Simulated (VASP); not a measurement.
A calculation with VASP 6.6.1 of Fe3Au (ASE script, structure from a POSCAR):

run.py

```python
from ase.calculators.vasp import Vasp
from ase.dft.bandgap import bandgap
from ase.io import read

atoms = read('POSCAR')
atoms.set_initial_magnetic_moments([0.0, 0.0, 3.0, 3.0, 3.0, 3.0, 3.0, 3.0])
calc = Vasp(
    directory='calc',
    xc='rpbe',
    pp='PBE',
    setups='recommended',
    pp_version='54',
    prec='Accurate',
    encut=520,
    ediff=1e-06,
    ismear=0,
    sigma=0.1,
    lreal=False,
    lasph=True,
    nelm=100,
    algo='Fast',
    isif=2,
    lwave=False,
    lcharg=True,
    ispin=2,
    lorbit=11,
    lmaxmix=4,
    lelf=True,
    lvhar=True,
    kpts=[6, 6, 6],
    gamma=True,
    nbands=49,
)
atoms.calc = calc

print('energy (eV):', atoms.get_potential_energy())
print('free energy (eV):', atoms.get_potential_energy(force_consistent=True))
print('forces (eV/A):')
print(atoms.get_forces())
print('stress (eV/A^3, Voigt):', atoms.get_stress())
print('Fermi level (eV):', calc.get_fermi_level())
print('moment (muB):', atoms.get_magnetic_moment())
print('site moments (muB):', atoms.get_magnetic_moments())
gap, top, bottom = bandgap(calc)
print('band gap (eV):', gap, 'from (spin, k, band)', top, 'to', bottom)
```

POSCAR

```
Fe3Au
1.0
    5.3959864527      0.0000000000      0.0000000000
   -2.6979932264      4.6730613465      0.0000000000
    0.0000000000      0.0000000000      4.2980060000
Au Fe
2 6
Direct
    0.3333333333      0.6666666667      0.7500000000
    0.6666666667      0.3333333333      0.2500000000
    0.1552480050      0.3104960100      0.2500000000
    0.1552480050      0.8447519950      0.2500000000
    0.6895039900      0.8447519950      0.2500000000
    0.8447519950      0.6895039900      0.7500000000
    0.8447519950      0.1552480050      0.7500000000
    0.3104960100      0.1552480050      0.7500000000
```

Potentials or basis: VASP PAW PBE potentials, release 54 (Au, Fe).

The run is started by

```console
$ python run.py
```

The cell comes from a database or a generator and needn't be the stable form of this composition.

**Question.** Write the same calculation in another form: native input, structure from a POSCAR.

**Answer.** As run:

File INCAR:

```
PREC = Accurate
ENCUT = 520
EDIFF = 1E-6
ISMEAR = 0
SIGMA = 0.1
LREAL = False
LASPH = True
NELM = 150
ALGO = Fast
ISIF = 2
LWAVE = False
LCHARG = False
ISPIN = 2
MAGMOM = 0 0 3 3 3 3 3 3
LORBIT = 11
LMAXMIX = 4
GGA = RP
```

The input KPOINTS:

```
Automatic mesh
0
Gamma
  6 6 6
```

File POSCAR:

```
Fe3Au
1.0
    5.3959864527      0.0000000000      0.0000000000
   -2.6979932264      4.6730613465      0.0000000000
    0.0000000000      0.0000000000      4.2980060000
Au Fe
2 6
Direct
    0.3333333333      0.6666666667      0.7500000000
    0.6666666667      0.3333333333      0.2500000000
    0.1552480050      0.3104960100      0.2500000000
    0.1552480050      0.8447519950      0.2500000000
    0.6895039900      0.8447519950      0.2500000000
    0.8447519950      0.6895039900      0.7500000000
    0.8447519950      0.1552480050      0.7500000000
    0.3104960100      0.1552480050      0.7500000000
```

Potentials or basis: VASP PAW PBE potentials, release 54 (Au, Fe).

The run is started by

```console
$ cat potpaw_PBE.54/Au/POTCAR potpaw_PBE.54/Fe/POTCAR > POTCAR
$ mpirun -np 1 vasp_std > vasp.out
```

Both were run:

|  | ASE script, structure from a POSCAR | native input, structure from a POSCAR |
| --- | --- | --- |
| Pressure | 3.9 GPa | 3.9 GPa |
| Largest force | 0.079 eV/Å | 0.078 eV/Å |
| Band gap on the k mesh | none (metal or under the smearing width) | none (metal or under the smearing width) |
| Net moment | 15.84 μB per cell | 15.84 μB per cell |
| Site moments | Au +0.04; Fe +2.63 μB | Au +0.04; Fe +2.63 μB |
| Valence electrons inside the program's atomic spheres | Au 9.83; Fe 7.05 | Au 9.83; Fe 7.05 |

Keys that steer only the numerical path or the files written may differ.

Caveat: the PAW data sets were made with another functional, which shifts forces and pressure a little.

Of two timed runs behind this (RPBE single point; inputs of 8 atoms), the shorter needed 4.9 min of wall time and the longer 5 min, on one MPI rank of Intel Xeon Platinum 8259CL (Skylake/Cascade Lake). The hosts were shared with other jobs.
